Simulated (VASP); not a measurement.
# Mg24AsH47 (a cell with a defect) in VASP: single point with HSE06

Aim: the single point of Mg24AsH47 (a cell with a defect) with HSE06.

Program: VASP 6.6.1. These are calculated values, not measurements. Logs are shortened: lines on timing, memory, paths and dates and some standing lists are left out, and cuts for length are marked.

## (1) The cell of the first run

The cell holds a defect, 72 atoms: a = 8.954 Å, b = 8.954 Å, c = 9.023 Å, α = 90.00°, β = 90.00°, γ = 90.00°.

## (2) Single point, HSE06, collinear spin

Contents of POSCAR:

```
Mg24AsH47
1.0
    8.9543703100      0.0000000000      0.0000000000
    0.0000000000      8.9543703100      0.0000000000
    0.0000000000      0.0000000000      9.0232221000
Mg H As
24 47 1
Direct
    0.2535743896      0.2425641766      0.1629123696
   -0.0006281692      0.0012499370      0.0014233580
    0.2394416066      0.2610042601      0.4962771891
   -0.0045645960     -0.0026548638      0.3328561978
    0.2494822445      0.2408121769      0.8316950813
    0.0019159710     -0.0127184145      0.6729068467
    0.2573382131      0.7497183773      0.1633550344
    0.0030219073      0.5006198620     -0.0007602748
    0.2979520137      0.8464952796      0.4991454697
    0.0067046742      0.4964082428      0.3350786139
    0.2465017332      0.7453418764      0.8267354930
    0.0128632937      0.5133646076      0.6634197064
    0.7497544243      0.2495847204      0.1627811628
    0.5048485712     -0.0080139193     -0.0030406590
    0.7897593347      0.2719708325      0.5010933723
    0.5100347299      0.0265992458      0.3241260927
    0.7554797021      0.2523425263      0.8354933052
    0.5180116303      0.0177776606      0.6717621786
    0.7496220003      0.7463834671      0.1658325982
    0.4969398040      0.5015751697     -0.0027566452
    0.7415402744      0.7448819496      0.4976731318
    0.4976026220      0.4821747381      0.3291210309
    0.7531849566      0.7434724817      0.8321856427
    0.5061486748      0.4830383479      0.6676056080
    0.3580136653      0.3360938841     -0.0035895653
    0.3928874894      0.0820360366      0.1522294920
    0.1392348067      0.1654949538      0.0004022170
    0.1160876778      0.4098597700      0.1686168173
    0.3872442876      0.2887745998      0.3249494491
    0.3780764322      0.0702125502      0.5008908847
    0.1425582229      0.1547622781      0.3291901117
    0.0294982042      0.3495046554      0.4979620598
    0.3749367596      0.3068081880      0.6676835869
    0.4005324990      0.0891142263      0.8379309408
    0.1408525911      0.1562479144      0.6652994194
    0.1163558458      0.4152461853      0.8290992799
    0.3652553102      0.8300218671     -0.0055016592
    0.3934173540      0.5832315321      0.1625323721
    0.1485636184      0.6572181960      0.0016448568
    0.1076395013      0.9117693607      0.1661001581
    0.3726358379      0.8619451054      0.3092402071
    0.1411020206      0.6679192359      0.3218903645
    0.1033586452      0.9115688844      0.4993599050
    0.3728243980      0.8595378220      0.6890196524
    0.3908622274      0.5826725790      0.8287513415
    0.0752225972      0.7058673519      0.7207887107
    0.1220416228      0.9316040847      0.8439211356
    0.8643103956      0.3338546963      0.0021289252
    0.8879694007      0.0845927469      0.1659063970
    0.6417470721      0.1618034630     -0.0013035516
    0.6090572680      0.4113757337      0.1591824014
    0.8498494750      0.3518303002      0.3141564781
    0.8955353694      0.0865904135      0.5031626268
    0.6604819495      0.1666153163      0.3392265155
    0.6191121440      0.4098772755      0.4973571093
    0.8571250179      0.3535369544      0.6836854635
    0.8885705978      0.0846849923      0.8344252835
    0.6539562141      0.1730123534      0.6606718662
    0.6099921535      0.4100129286      0.8384304606
    0.8628999561      0.8321883141     -0.0019555959
    0.8944722413      0.5876087274      0.1661092833
    0.6358694037      0.6671936625     -0.0009555520
    0.6183314715      0.9177809058      0.1658111766
    0.8557775425      0.8348406355      0.3347696850
    0.8873460696      0.5843691992      0.4980656177
    0.6346578923      0.6577732900      0.3299446648
    0.5983228306      0.9103775561      0.4962507635
    0.8430484537      0.8432922333      0.6628556531
    0.8765982999      0.5717937475      0.8422473535
    0.6361655504      0.6578523235      0.6662084615
    0.6204129589      0.9150767640      0.8328789516
    0.2717614674      0.5652620058      0.4968993473
```

Contents of INCAR.step1:

```
SYSTEM = Mg24AsH47
  PREC = Accurate
  ENCUT = 520
  EDIFF = 1E-5
  ISMEAR = -1
  SIGMA = 0.01
  LREAL = Auto
  LASPH = .True.
  NELM = 150
  ALGO = Normal
  ISIF = 2
  LWAVE = .True.
  LCHARG = .False.
  ISPIN = 2
  MAGMOM = 0 0 0.01 0.01 0 0.01 0 0 0 0 0 0 0 0 0 0 0 0 0 0 0 0 0 -0.01 0 0 0 0 0 0 0.01 0 -0.03 0 0 0 0 0 0 -0.01 0 -0.14 0 0 -0.01 0 0 0 0 0 0 0 0 0 0 0 0 0 0 0 -0.01 0 0 0 0 0 0 0 0 0 0 -0.2
  LORBIT = 11
  NUPDOWN = 0.0
  GGA = PE
  NELECT = 102.0
  NBANDS = 96
  LUSENCCL = .False.
```

Contents of INCAR.step2:

```
SYSTEM = Mg24AsH47
  PREC = Accurate
  ENCUT = 520
  EDIFF = 1E-7
  ISMEAR = -1
  SIGMA = 0.01
  LREAL = Auto
  LASPH = .True.
  NELM = 150
  ALGO = Normal
  ISIF = 2
  LWAVE = .False.
  LCHARG = .False.
  ISPIN = 2
  MAGMOM = 0 0 0.01 0.01 0 0.01 0 0 0 0 0 0 0 0 0 0 0 0 0 0 0 0 0 -0.01 0 0 0 0 0 0 0.01 0 -0.03 0 0 0 0 0 0 -0.01 0 -0.14 0 0 -0.01 0 0 0 0 0 0 0 0 0 0 0 0 0 0 0 -0.01 0 0 0 0 0 0 0 0 0 0 -0.2
  LORBIT = 11
  NUPDOWN = 0.0
  GGA = PE
  LHFCALC = .True.
  HFSCREEN = 0.2079
  PRECFOCK = Fast
  ISTART = 1
  NELECT = 102.0
  NBANDS = 96
  LUSENCCL = .False.
```

Contents of KPOINTS:

```
regular mesh
0
Gamma
  1 1 1
  0 0 0
```

Potentials or basis: VASP PAW PBE potentials, release 64 (Mg, H, As).

Launch:

```console
$ cat potpaw_PBE.64/Mg/POTCAR potpaw_PBE.64/H/POTCAR potpaw_PBE.64/As/POTCAR > POTCAR
$ cp INCAR.step1 INCAR
$ mpirun -np 1 vasp_gam > vasp.out
$ cp INCAR.step2 INCAR
$ mpirun -np 1 vasp_gam > vasp.out
```

OUTCAR:

```text
SYSTEM = Mg24AsH47
   PREC = Accurate
   ENCUT = 520
   EDIFF = 1E-7
   ISMEAR = -1
   LREAL = Auto
   LASPH = .True.
   NELM = 150
   ISIF = 2
   ISPIN = 2
   LORBIT = 11
   NUPDOWN = 0.0
   GGA = PE
   LHFCALC = .True.
   HFSCREEN = 0.2079
   PRECFOCK = Fast
   ISTART = 1
   NELECT = 102.0

 ion  position               nearest neighbor table
   1  0.254  0.243  0.163-  26 1.91  27 1.92  29 1.93  28 1.94  25 1.96  31 1.96   5 2.99   3 3.02
                            16 3.34  22 3.41   2 3.46  14 3.51  20 3.52  10 3.53   4 3.54   8 3.54
   2  0.999  0.001  0.001-  47 1.90  27 1.93  49 1.94  60 1.95  40 1.95  57 1.95   6 2.97   4 2.99
                             5 3.46   1 3.46  13 3.47  17 3.47  19 3.52  23 3.54   7 3.54  11 3.55
   3  0.239  0.261  0.496-  31 1.98  35 2.00  33 2.01  32 2.04  29 2.05  30 2.11  72 2.74   1 3.02
                             5 3.03  10 3.30  12 3.39  22 3.40  24 3.47   4 3.54  16 3.56   6 3.62
   4  0.995  0.997  0.333-  64 1.92  31 1.93  43 1.94  53 1.95  49 1.95  40 1.96   2 2.99   6 3.07
                             9 3.38  15 3.43  19 3.49  13 3.51  21 3.53   1 3.54   3 3.54   7 3.57
   5  0.249  0.241  0.832-  34 1.92  27 1.94  35 1.94  33 1.95  36 1.97  25 1.97   1 2.99   3 3.03
                            18 3.44   2 3.46   6 3.48  24 3.49  14 3.52   8 3.55  20 3.55  12 3.57
   6  0.002  0.987  0.673-  68 1.92  43 1.93  47 1.95  35 1.96  57 1.98  53 2.01   2 2.97   4 3.07
                             9 3.33  11 3.38  23 3.43   5 3.48  15 3.54  21 3.56  17 3.56   3 3.62
   7  0.257  0.750  0.163-  42 1.91  38 1.93  39 1.94  37 1.94  41 1.95  40 1.98  11 3.04   9 3.17
                            20 3.43  14 3.45   8 3.51   2 3.54  10 3.55  22 3.55   4 3.57  16 3.66
   8  0.003  0.501  0.999-  39 1.91  69 1.92  48 1.94  61 1.95  36 1.99  28 2.01  10 3.03  12 3.03
                            11 3.46  23 3.46  17 3.47  19 3.50   7 3.51  13 3.52   1 3.54   5 3.55
   9  0.298  0.846  0.499-  43 1.84  44 1.84  41 1.84  30 2.13  72 2.53  18 2.94  16 2.95  11 3.13
                             7 3.17   6 3.33   4 3.38
  10  0.007  0.496  0.335-  52 1.92  28 1.95  42 1.95  65 1.98  32 1.98  61 2.00  72 2.85  12 2.97
                             8 3.03  15 3.17   3 3.30   1 3.53   7 3.55  13 3.55  19 3.56  21 3.57
  11  0.247  0.745  0.827-  46 1.84  45 1.95  44 1.97  39 1.97  37 2.00  47 2.01   7 3.04   9 3.13
                            12 3.30   6 3.38   8 3.46  20 3.49  14 3.55   2 3.55  24 3.60
  12  0.013  0.513  0.663-  46 1.88  36 1.97  65 1.97  56 2.01  69 2.09  32 2.10  72 2.80  10 2.97
                             8 3.03  15 3.29  11 3.30   3 3.39  23 3.46  21 3.53   5 3.57  17 3.63
  13  0.750  0.250  0.163-  52 1.87  51 1.92  49 1.93  48 1.93  54 1.93  50 1.94  17 2.95  15 3.08
                            16 3.27  22 3.42   2 3.47   4 3.51  14 3.52   8 3.52  20 3.53  10 3.55
  14  0.505  0.992  0.997-  26 1.90  37 1.91  34 1.92  71 1.93  63 1.95  50 1.95  18 2.95  16 2.97
                             7 3.45  19 3.46  23 3.48   1 3.51  13 3.52   5 3.52  11 3.55  17 3.55
  15  0.790  0.272  0.501-  56 1.90  52 1.91  53 1.91  55 1.96  58 2.08  54 2.09  32 2.26  17 3.04
                            13 3.08  10 3.17  12 3.29   4 3.43  24 3.50   6 3.54  22 3.58
  16  0.510  0.027  0.324-  54 1.85  41 1.92  26 1.94  63 1.98  30 2.02  67 2.03   9 2.95  14 2.97
                            18 3.14  13 3.27   1 3.34   3 3.56  19 3.60  21 3.62   7 3.66
  17  0.755  0.252  0.835-  56 1.88  57 1.92  59 1.92  48 1.93  58 1.95  50 1.97  13 2.95  15 3.04
                            18 3.33  24 3.40   8 3.47   2 3.47  20 3.53  14 3.55   6 3.56  12 3.63
  18  0.518  0.018  0.672-  58 1.85  44 1.93  34 1.94  71 1.95  67 1.99  30 2.04   9 2.94  14 2.95
                            16 3.14  17 3.33   5 3.44  21 3.53  23 3.54
  19  0.750  0.746  0.166-  61 1.92  63 1.93  62 1.95  64 1.96  66 1.97  60 1.98  21 3.00  23 3.01
                            14 3.46   4 3.49  20 3.50   8 3.50   2 3.52  10 3.56  22 3.59  16 3.60
  20  0.497  0.502  0.997-  38 1.90  45 1.93  25 1.93  62 1.94  59 1.94  51 1.95  24 2.98  22 3.00
                             7 3.43  11 3.49  23 3.49  19 3.50   1 3.52  13 3.53  17 3.53   5 3.55
  21  0.742  0.745  0.498-  65 1.94  70 1.95  66 1.95  68 1.96  67 1.96  64 1.96  19 3.00  23 3.02
                            24 3.51  12 3.53  18 3.53   4 3.53  22 3.55   6 3.56  10 3.57  16 3.62
  22  0.498  0.482  0.329-  51 1.94  55 1.98  38 1.99  29 1.99  66 1.99  72 2.63  20 3.00  24 3.06
                             3 3.40   1 3.41  13 3.42   7 3.55  21 3.55  15 3.58  19 3.59
  23  0.753  0.743  0.832-  69 1.90  71 1.94  68 1.94  60 1.96  62 1.96  70 1.98  19 3.01  21 3.02
                             6 3.43  12 3.46   8 3.46  14 3.48  20 3.49   2 3.54  24 3.54  18 3.54
  24  0.506  0.483  0.668-  59 1.92  70 1.95  55 1.95  33 1.97  45 1.99  72 2.71  20 2.98  22 3.06
[... 360 lines left out ...]
  NGX = 36; NGY = 36; NGZ = 36

 number of electron     102.0000002 magnetization       0.0000000

 number of electron     102.0000002 magnetization      -0.0000000

 Free energy of the ion-electron system (eV)
  ---------------------------------------------------
  ext. energy  EPLUGINS =         0.00000000
  ---------------------------------------------------
  free energy    TOTEN  =      -232.98551675 eV

  energy without entropy =     -232.98551675  energy(sigma->0) =     -232.98551675

 E-fermi :   2.7373     XC(G=0):  -7.2543

 val. band max:        2.4927050402   @ k =   0.0000   0.0000   0.0000
 cond. band min:       4.2032124496   @ k =   0.0000   0.0000   0.0000
 fundamental gap:      1.7105074094
 Fermi energy:         2.7372732235

 spin component 1

 k-point     1 :       0.0000    0.0000    0.0000
  band No.  band energies     occupation
      1      -9.1489      1.00000
      2      -8.0886      1.00000
      3      -6.8142      1.00000
      4      -6.6616      1.00000
      5      -6.6534      1.00000
      6      -6.5402      1.00000
[... 55 lines left out ...]
     62       5.2415      0.00000
     63       5.2752      0.00000
 Fermi energy:         2.7372732235

 spin component 2

 k-point     1 :       0.0000    0.0000    0.0000
  band No.  band energies     occupation
      1      -9.1489      1.00000
      2      -8.0886      1.00000
      3      -6.8142      1.00000
      4      -6.6616      1.00000
      5      -6.6534      1.00000
      6      -6.5402      1.00000
[... 55 lines left out ...]
     62       5.2415      0.00000
     63       5.2752      0.00000
 [bands above 63 left out]

------------------------ aborting loop because EDIFF is reached ----------------------------------------

  FORCE on cell =-STRESS in cart. coord.  units (eV):
  Direction    XX          YY          ZZ          XY          YZ          ZX
  --------------------------------------------------------------------------------------
  -------------------------------------------------------------------------------------
  Total        9.1010611     14.7641513     16.2353324     -1.3153601     -1.5206562      2.0500187
  in kB       20.1544460     32.6954502     35.9534044     -2.9128860     -3.3675175      4.5397993
  external PRESSURE =      29.6011002 kB  Pullay stress =       0.0000000 kB

 VOLUME and BASIS-vectors are now :
 -----------------------------------------------------------------------------
  energy-cutoff  :      520.00
  volume of cell :      723.49
      direct lattice vectors                 reciprocal lattice vectors
     8.954370310  0.000000000  0.000000000     0.111677311  0.000000000  0.000000000
     0.000000000  8.954370310  0.000000000     0.000000000  0.111677311  0.000000000
     0.000000000  0.000000000  9.023222100     0.000000000  0.000000000  0.110825156

 POSITION                                       TOTAL-FORCE (eV/Angst)
 -----------------------------------------------------------------------------------
      2.27060      2.17201      1.46999         0.019720      0.162781      0.038583
      8.94875      0.01119      0.01284         0.161784     -0.106569      0.119338
      2.14405      2.33713      4.47802         0.132214      0.594453      0.196547
      8.91350      8.93060      3.00344         0.166713     -0.218180     -0.090844
      2.23396      2.15632      7.50457         0.206470      0.212046     -0.217501
      0.01716      8.84048      6.07179         0.061018     -0.022641     -0.044188
[... 64 lines left out ...]
      5.55541      8.19394      7.51525        -0.077260      0.007992      0.017520
      2.43345      5.06157      4.48363         1.600058     -0.650168      0.983140
 -----------------------------------------------------------------------------------
    total drift:                               -0.012845      0.035470      0.021217

  FREE ENERGIE OF THE ION-ELECTRON SYSTEM (eV)
  ---------------------------------------------------
  free  energy   TOTEN  =      -232.9855167494 eV

  energy  without entropy=     -232.9855167494  energy(sigma->0) =     -232.98551675

 total charge

# of ion       s       p       d       tot
------------------------------------------
    1        0.151   0.162   0.044   0.357
    2        0.153   0.163   0.044   0.360
    3        0.135   0.142   0.044   0.321
    4        0.147   0.156   0.043   0.346
    5        0.148   0.158   0.042   0.349
    6        0.144   0.152   0.042   0.339
[... 64 lines left out ...]
   71        0.582   0.002   0.000   0.584
   72        1.237   1.727   0.018   2.981
--------------------------------------------------
tot         31.991   5.624   1.058  38.673

 magnetization (x)

# of ion       s       p       d       tot
------------------------------------------
    1       -0.000   0.000   0.000  -0.000
    2       -0.000  -0.000  -0.000  -0.000
    3       -0.000  -0.000  -0.000  -0.000
    4        0.000  -0.000  -0.000   0.000
    5        0.000   0.000   0.000   0.000
    6       -0.000  -0.000  -0.000  -0.000
[... 64 lines left out ...]
   71       -0.000   0.000   0.000  -0.000
   72        0.000  -0.000   0.000  -0.000
--------------------------------------------------
tot         -0.000  -0.000   0.000  -0.000
```

It took 8.2 min on 1 × NVIDIA H100 80GB with 1 thread of Intel Xeon Platinum 8481C at 2.70GHz (Sapphire Rapids), shared host; peak memory 1.6 GiB.

Results:

```yaml
Free_energy: -232.9855 eV
Largest_force: 1.987 eV/Å
Net_moment: 0.00 μB per cell
Valence_electrons_inside_the_program's_atomic_spheres: Mg 0.36, 0.32, 0.35, 0.34, 0.39, 0.37 (each value once); H 0.58, 0.59, 0.57, 0.55, 0.60 (each value once); As 2.98
```

Forces in eV/Å, atoms in the order of the input:
```
Mg   0.020  0.163  0.039
Mg   0.162 -0.107  0.119
Mg   0.132  0.594  0.197
Mg   0.167 -0.218 -0.091
Mg   0.206  0.212 -0.218
Mg   0.061 -0.023 -0.044
Mg  -0.527 -0.425  0.500
Mg   0.154  0.156  0.127
Mg  -0.204 -0.641 -0.227
Mg   0.648  0.584 -0.031
Mg   0.016 -0.381 -0.154
Mg   0.377  0.049 -0.131
Mg   0.063  0.129  0.060
Mg  -0.066 -0.020 -0.046
Mg   0.046  0.176 -0.003
Mg  -0.170 -0.062  0.003
Mg  -0.027  0.132 -0.064
Mg  -0.177  0.089  0.052
Mg   0.122 -0.166  0.050
Mg  -0.238  0.097 -0.071
Mg  -0.015 -0.163 -0.006
Mg  -0.451  0.221  0.367
Mg  -0.022 -0.122 -0.048
Mg  -0.827  0.155 -0.338
H   -0.092 -0.109  0.077
H    0.178 -0.011 -0.007
H    0.035 -0.024 -0.021
H   -0.132 -0.113 -0.118
H   -0.075 -0.121 -0.102
H    0.140 -0.074 -0.044
H    0.144  0.022  0.041
H   -0.158 -0.069 -0.005
H   -0.028 -0.542  0.340
H    0.135 -0.093  0.086
H    0.051 -0.047 -0.006
H   -0.161 -0.065  0.139
H   -0.031  0.103  0.009
H    0.155 -0.013 -0.158
H    0.085  0.051 -0.135
H   -0.184  0.338 -0.190
H   -0.001  0.143  0.011
H   -0.932  0.660 -1.416
H   -0.072  0.124  0.072
H   -0.133  0.100  0.020
H    0.173  0.026  0.386
H   -0.053  0.061  0.108
H   -0.111  0.076 -0.003
H   -0.081 -0.070 -0.021
H    0.056  0.082  0.022
H    0.150 -0.019 -0.006
H   -0.034 -0.089  0.018
H   -0.118 -0.107  0.005
H    0.032 -0.021 -0.021
H   -0.031 -0.075 -0.073
H    0.158 -0.153 -0.030
H   -0.145 -0.083 -0.006
H    0.139 -0.008 -0.003
H    0.094 -0.134  0.052
H    0.012 -0.068  0.017
H   -0.129  0.058 -0.021
H   -0.182 -0.052 -0.169
H    0.135  0.029  0.021
H   -0.089  0.027 -0.036
H   -0.170  0.081 -0.012
H    0.006  0.068  0.046
H    0.179  0.071 -0.032
H   -0.091  0.046  0.024
H   -0.029  0.052  0.022
H    0.011  0.045  0.017
H    0.221  0.108  0.060
H   -0.077  0.008  0.018
As   1.600 -0.650  0.983
```

Caveat: the k points lie up to 0.70 Å⁻¹ apart; the cell carries a net charge on a neutralising background, which shifts energy and pressure; the cell is charged against a uniform background, so pressure and absolute levels hang on convention; the PAW data sets were made with another functional, which shifts forces and pressure a little; the total moment is fixed, so each spin has its own Fermi level.
